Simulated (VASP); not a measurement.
# Sn3Bi (Fm-3m) in VASP: notebook

Sn3Bi is run at these levels: r2SCAN; tasks: single point.

Program: VASP 6.6.1. These are calculated values, not measurements. Logs are shortened: lines on timing, memory, paths and dates and some standing lists are left out, and cuts for length are marked.

## 1. The cell of the first run

It takes space group Fm-3m (No. 225, cubic). Conventional cell: a = 7.680 Å, b = 7.680 Å, c = 7.680 Å, α = 90.00°, β = 90.00°, γ = 90.00°. Within 4.4 Å of Sn (site symmetry m-3m) lie 8 Sn at 3.33 Å and 6 Bi at 3.84 Å. Sn (site symmetry -43m) has 10 Sn at 3.33 to 3.84 Å and 4 Bi at 3.33 Å within 4.4 Å. Bi (site symmetry m-3m) has 14 Sn at 3.33 to 3.84 Å within 4.4 Å.

## 2. Single point, r2SCAN

POSCAR reads:

```
Sn3Bi
1.0
    0.0000000000      3.8400511390      3.8400511390
    3.8400511390      0.0000000000      3.8400511390
    3.8400511390      3.8400511390      0.0000000000
Sn Bi
3 1
Direct
    0.0000000000      0.0000000000      0.0000000000
    0.2500000000      0.2500000000      0.2500000000
    0.7500000000      0.7500000000      0.7500000000
    0.5000000000      0.5000000000      0.5000000000
```

INCAR.step1 reads:

```
SYSTEM = Sn3Bi
PREC = Accurate
ENCUT = 550
ISMEAR = 0
SIGMA = 0.1
LREAL = .FALSE.
LASPH = .TRUE.
NELM = 120
NBANDS = 36
GGA = PE
ALGO = Normal
EDIFF = 1E-5
LWAVE = .TRUE.
LCHARG = .FALSE.
GGA_COMPAT = .FALSE.
```

INCAR.step2 reads:

```
SYSTEM = Sn3Bi
PREC = Accurate
ENCUT = 550
EDIFF = 1E-6
ISMEAR = 0
SIGMA = 0.1
LREAL = .FALSE.
LASPH = .TRUE.
NELM = 120
ALGO = Normal
ISIF = 2
LWAVE = .FALSE.
LCHARG = .FALSE.
METAGGA = R2SCAN
LMIXTAU = .TRUE.
NBANDS = 36
ISTART = 1
GGA_COMPAT = .FALSE.
```

KPOINTS reads:

```
Automatic mesh
0
G
  10 10 10
  0 0 0
```

Potentials or basis: VASP PAW PBE potentials, release 64 (Sn_d, Bi_d).

The run is started by

```sh
> cat potpaw_PBE.64/Sn_d/POTCAR potpaw_PBE.64/Bi_d/POTCAR > POTCAR
> cp INCAR.step1 INCAR
> mpirun -np 1 vasp_std > vasp.out
> cp INCAR.step2 INCAR
> mpirun -np 1 vasp_std > vasp.out
```

OUTCAR:

```text
SYSTEM = Sn3Bi
   PREC = Accurate
   ENCUT = 550
   EDIFF = 1E-6
   ISMEAR = 0
   LREAL = .FALSE.
   LASPH = .TRUE.
   NELM = 120
   ISIF = 2
   METAGGA = R2SCAN
   ISTART = 1

 ion  position               nearest neighbor table
   1  0.000  0.000  0.000-   3 3.33   3 3.33   3 3.33   2 3.33   3 3.33   2 3.33   2 3.33   2 3.33
                             4 3.84   4 3.84   4 3.84   4 3.84   4 3.84   4 3.84
   2  0.250  0.250  0.250-   1 3.33   1 3.33   1 3.33   1 3.33   4 3.33   4 3.33   4 3.33   4 3.33

   3  0.750  0.750  0.750-   4 3.33   4 3.33   4 3.33   1 3.33   4 3.33   1 3.33   1 3.33   1 3.33

   4  0.500  0.500  0.500-   2 3.33   2 3.33   2 3.33   2 3.33   3 3.33   3 3.33   3 3.33   3 3.33
                             1 3.84   1 3.84   1 3.84   1 3.84   1 3.84   1 3.84

  LATTYP: Found a face centered cubic cell.
 ALAT       =     7.6801022780

  Lattice vectors:

 A1 = (   0.0000000000,   3.8400511390,   3.8400511390)
 A2 = (   3.8400511390,   0.0000000000,   3.8400511390)
 A3 = (   3.8400511390,   3.8400511390,   0.0000000000)

Analysis of symmetry for initial positions (statically):
=====================================================================
 Subroutine PRICEL returns:
 Original cell was already a primitive cell.

 Routine SETGRP: Setting up the symmetry group for a
 face centered cubic supercell.

 Subroutine GETGRP returns: Found 48 space group operations
 (whereof 48 operations were pure point group operations)
 out of a pool of 48 trial point group operations.

The static configuration has the point symmetry O_h .

Analysis of symmetry for dynamics (positions and initial velocities):
=====================================================================
 Subroutine PRICEL returns:
 Original cell was already a primitive cell.

 Routine SETGRP: Setting up the symmetry group for a
 face centered cubic supercell.

 Subroutine GETGRP returns: Found 48 space group operations
 (whereof 48 operations were pure point group operations)
 out of a pool of 48 trial point group operations.

The dynamic configuration has the point symmetry O_h .

 Subroutine INISYM returns: Found 48 space group operations
 (whereof 48 operations are pure point group operations),
 and found     1 'primitive' translations

----------------------------------------------------------------------------------------

                                     Primitive cell

  volume of cell :     113.2507

  direct lattice vectors                    reciprocal lattice vectors
     0.000000000  3.840051139  3.840051139    -0.130206599  0.130206599  0.130206599
     3.840051139  0.000000000  3.840051139     0.130206599 -0.130206599  0.130206599
     3.840051139  3.840051139  0.000000000     0.130206599  0.130206599 -0.130206599

  length of vectors
     5.430652401  5.430652401  5.430652401     0.225524445  0.225524445  0.225524445

  position of ions in fractional coordinates (direct lattice)
     0.000000000  0.000000000  0.000000000
     0.250000000  0.250000000  0.250000000
     0.750000000  0.750000000  0.750000000
     0.500000000  0.500000000  0.500000000

  ion indices of the primitive-cell ions
   primitive index   ion index
                 1           1
                 2           2
                 3           3
                 4           4

----------------------------------------------------------------------------------------

 KPOINTS: Automatic mesh

Automatic generation of k-mesh.
 Grid dimensions read from file:
 generate k-points for:   10   10   10

 Generating k-lattice:

  Cartesian coordinates                     Fractional coordinates (reciprocal lattice)
    -0.013020660  0.013020660  0.013020660     0.100000000  0.000000000  0.000000000
     0.013020660 -0.013020660  0.013020660     0.000000000  0.100000000  0.000000000
     0.013020660  0.013020660 -0.013020660     0.000000000  0.000000000  0.100000000

  Length of vectors
     0.022552445  0.022552445  0.022552445

  Shift w.r.t. Gamma in fractional coordinates (k-lattice)
     0.000000000  0.000000000  0.000000000

 Subroutine IBZKPT returns following result:
 ===========================================

 Found     47 irreducible k-points:

 Following reciprocal coordinates:
            Coordinates               Weight
  0.000000  0.000000  0.000000      1.000000
  0.100000  0.000000  0.000000      8.000000
  0.200000  0.000000  0.000000      8.000000
  0.300000  0.000000  0.000000      8.000000
  0.400000  0.000000  0.000000      8.000000
  0.500000  0.000000  0.000000      4.000000
[... 16 lines left out ...]
  0.300000  0.300000  0.000000      6.000000
  0.400000  0.300000  0.000000     24.000000
 [... further k-points ...]
   k-points           NKPTS =     47   k-points in BZ     NKDIM =     47   number of bands    NBANDS=     36
   number of dos      NEDOS =    301   number of ions     NIONS =      4
   total plane-waves  NPLWV =  74088
   dimension x,y,z NGX =    42 NGY =   42 NGZ =   42
   dimension x,y,z NGXF=    84 NGYF=   84 NGZF=   84
   ions per type =               3   1
   NGX,Y,Z   is equivalent  to a cutoff of  12.86, 12.86, 12.86 a.u.
   NGXF,Y,Z  is equivalent  to a cutoff of  25.71, 25.71, 25.71 a.u.
 SYSTEM =  Sn3Bi
   PREC   = accura    normal or accurate (medium, high low for compatibility)
   ISTART =      1    job   : 0-new  1-cont  2-samecut
   ICHARG =      0    charge: 1-file 2-atom 10-const
   ISPIN  =      1    spin polarized calculation?
   LNONCOLLINEAR =      F non collinear calculations
   LSORBIT =      F    spin-orbit coupling
   LASPH  =      T    aspherical Exc in radial PAW
   ENCUT  =  550.0 eV  40.42 Ry    6.36 a.u.  10.38 10.38 10.38*2*pi/ulx,y,z
   NELM   =    120;   NELMIN=  2; NELMDL=  0     # of ELM steps
   EDIFF  = 0.1E-05   stopping-criterion for ELM
   LREAL  =      F    real-space projection
   EDIFFG = 0.1E-04   stopping-criterion for IOM
   NSW    =      0    number of steps for IOM
   IBRION =     -1    ionic relax: 0-MD 1-quasi-New 2-CG
   NFREE  =      0    steps in history (QN), initial steepest desc. (CG)
   ISIF   =      2    stress and relaxation
   ISYM   =      2    0-nonsym 1-usesym 2-fastsym
   POTIM  = 0.5000    time-step for ionic-motion
   TEBEG  =    0.0;   TEEND  =   0.0 temperature during run
   PSTRESS=    0.0 pullay stress
   NELECT =      57.0000    total number of electrons
   NUPDOWN=      -1.0000    fix difference up-down
   EMIN   =  10.00;   EMAX   =-10.00  energy-range for DOS
   EFERMI =   0.00;   METHOD = LEGACY
   ISMEAR =     0;   SIGMA  =   0.10  broadening in eV -4-tet -1-fermi 0-gaus
   EFERMI_NEDOS =   21; number of points for ismear=-14 and -15
   IALGO  =     38    algorithm
   IMIX   =      4    mixing-type and parameters
     AMIX     =   0.40;   BMIX     =  1.00
     AMIX_MAG =   1.60;   BMIX_MAG =  1.00
  volume/ion in A,a.u.               =      28.31       191.06
  Fermi-wavevector in a.u.,A,eV,Ry     =   1.302225  2.460849 23.072632  1.695791
  Thomas-Fermi vector in A             =   2.433307
   LORBIT       =      0    0 simple, 1 ext, 2 COOP (PROOUT), +10 PAW based schemes
   METAGGA = R2SCAN    functional components
   LHFCALC =     F    Hartree Fock is set to
   AEXX    =    0.0000 exact exchange contribution
   IVDW    =     0    specifies the selected vdW correction
   LEPSILON=     F    determine dielectric tensor
   LRPA    =     F    only Hartree local field effects (RPA)
 non-spin polarized calculation
 Gauss-broadening in eV      SIGMA  =   0.10
  energy-cutoff  :      550.00
  volume of cell :      113.25
 maximum number of plane-waves:      3341
 NGX is ok and might be reduce to    42
   NGX = 21   NGY = 21   NGZ = 21

 number of electron      56.9999976 magnetization

 Free energy of the ion-electron system (eV)
  ---------------------------------------------------
  ext. energy  EPLUGINS =         0.00000000
  ---------------------------------------------------
  free energy    TOTEN  =      -131.74909734 eV

  energy without entropy =     -131.74180018  energy(sigma->0) =     -131.74544876

 E-fermi :   7.9211     XC(G=0): -11.1735

 val. band max:        7.8685663304   @ k =  -0.4000   0.2000   0.0000
 cond. band min:       7.9465380852   @ k =  -0.2000   0.2000   0.0000
 fundamental gap:      0.0779717547
 Fermi energy:         7.9211184378

 k-point     1 :       0.0000    0.0000    0.0000
  band No.  band energies     occupation
      1     -15.7154      2.00000
      2     -15.7154      2.00000
      3     -15.7154      2.00000
      4     -15.7008      2.00000
      5     -15.7008      2.00000
      6     -14.3139      2.00000
[... 28 lines left out ...]
     35      12.0643      0.00000
     36      15.4895      0.00000

 k-point     2 :       0.1000    0.0000    0.0000
  band No.  band energies     occupation
      1     -15.7155      2.00000
      2     -15.7155      2.00000
      3     -15.7153      2.00000
      4     -15.7005      2.00000
      5     -15.7005      2.00000
      6     -14.3122      2.00000
[... 28 lines left out ...]
     35      12.3758      0.00000
     36      14.7128      0.00000

 k-point     3 :       0.2000    0.0000    0.0000
  band No.  band energies     occupation
      1     -15.7156      2.00000
      2     -15.7156      2.00000
      3     -15.7151      2.00000
      4     -15.6999      2.00000
      5     -15.6999      2.00000
      6     -14.3168      2.00000
[... 28 lines left out ...]
     35      13.2062      0.00000
     36      13.2062      0.00000
[... 742 lines left out ...]
 k-point    23 :       0.3000    0.3000    0.0000
  band No.  band energies     occupation
      1     -15.7160      2.00000
      2     -15.7160      2.00000
      3     -15.7148      2.00000
      4     -15.6995      2.00000
      5     -15.6985      2.00000
      6     -14.3290      2.00000
[... 28 lines left out ...]
     35      12.6030      0.00000
     36      12.6030      0.00000

 k-point    24 :       0.4000    0.3000    0.0000
  band No.  band energies     occupation
      1     -15.7161      2.00000
      2     -15.7160      2.00000
      3     -15.7148      2.00000
      4     -15.6993      2.00000
      5     -15.6980      2.00000
      6     -14.3294      2.00000
[... 28 lines left out ...]
     35      11.8427      0.00000
     36      12.6944      0.00000

 [... further k-points ...]
[... 5 lines left out ...]
  --------------------------------------------------------------------------------------
  -------------------------------------------------------------------------------------
  Total       -0.0088658     -0.0088658     -0.0088658      0.0000000     -0.0000000      0.0000000
  in kB       -0.1254254     -0.1254254     -0.1254254      0.0000000     -0.0000000      0.0000000
  external PRESSURE =      -0.1254254 kB  Pullay stress =       0.0000000 kB

 VOLUME and BASIS-vectors are now :
 -----------------------------------------------------------------------------
  energy-cutoff  :      550.00
  volume of cell :      113.25
      direct lattice vectors                 reciprocal lattice vectors
     0.000000000  3.840051139  3.840051139    -0.130206599  0.130206599  0.130206599
     3.840051139  0.000000000  3.840051139     0.130206599 -0.130206599  0.130206599
     3.840051139  3.840051139  0.000000000     0.130206599  0.130206599 -0.130206599

 POSITION                                       TOTAL-FORCE (eV/Angst)
 -----------------------------------------------------------------------------------
      0.00000      0.00000      0.00000        -0.000000     -0.000000     -0.000000
      1.92003      1.92003      1.92003         0.000000      0.000000      0.000000
      5.76008      5.76008      5.76008        -0.000000     -0.000000     -0.000000
      3.84005      3.84005      3.84005        -0.000000     -0.000000     -0.000000
 -----------------------------------------------------------------------------------
    total drift:                               -0.000000     -0.000000      0.000000

  FREE ENERGIE OF THE ION-ELECTRON SYSTEM (eV)
  ---------------------------------------------------
  free  energy   TOTEN  =      -131.7490973428 eV

  energy  without entropy=     -131.7418001774  energy(sigma->0) =     -131.74544876
```

Run time: 8.8 min. Hardware: 1 thread of Intel Xeon Platinum 8488C (Sapphire Rapids), shared host; peak memory 0.39 GiB.

What came out:

* Free energy: -131.7491 eV
* Pressure: 0.0 GPa
* Band gap on the k mesh: zero (an odd number of electrons rules out a gap without spin polarisation)

Caveat: the PAW data sets were made with another functional, which shifts forces and pressure a little; spin-orbit coupling is left out, which moves the levels of the heavy elements.

[end of part 1 of 2]

The gap in the log of VASP goes by the Fermi energy; the results here count the filled bands.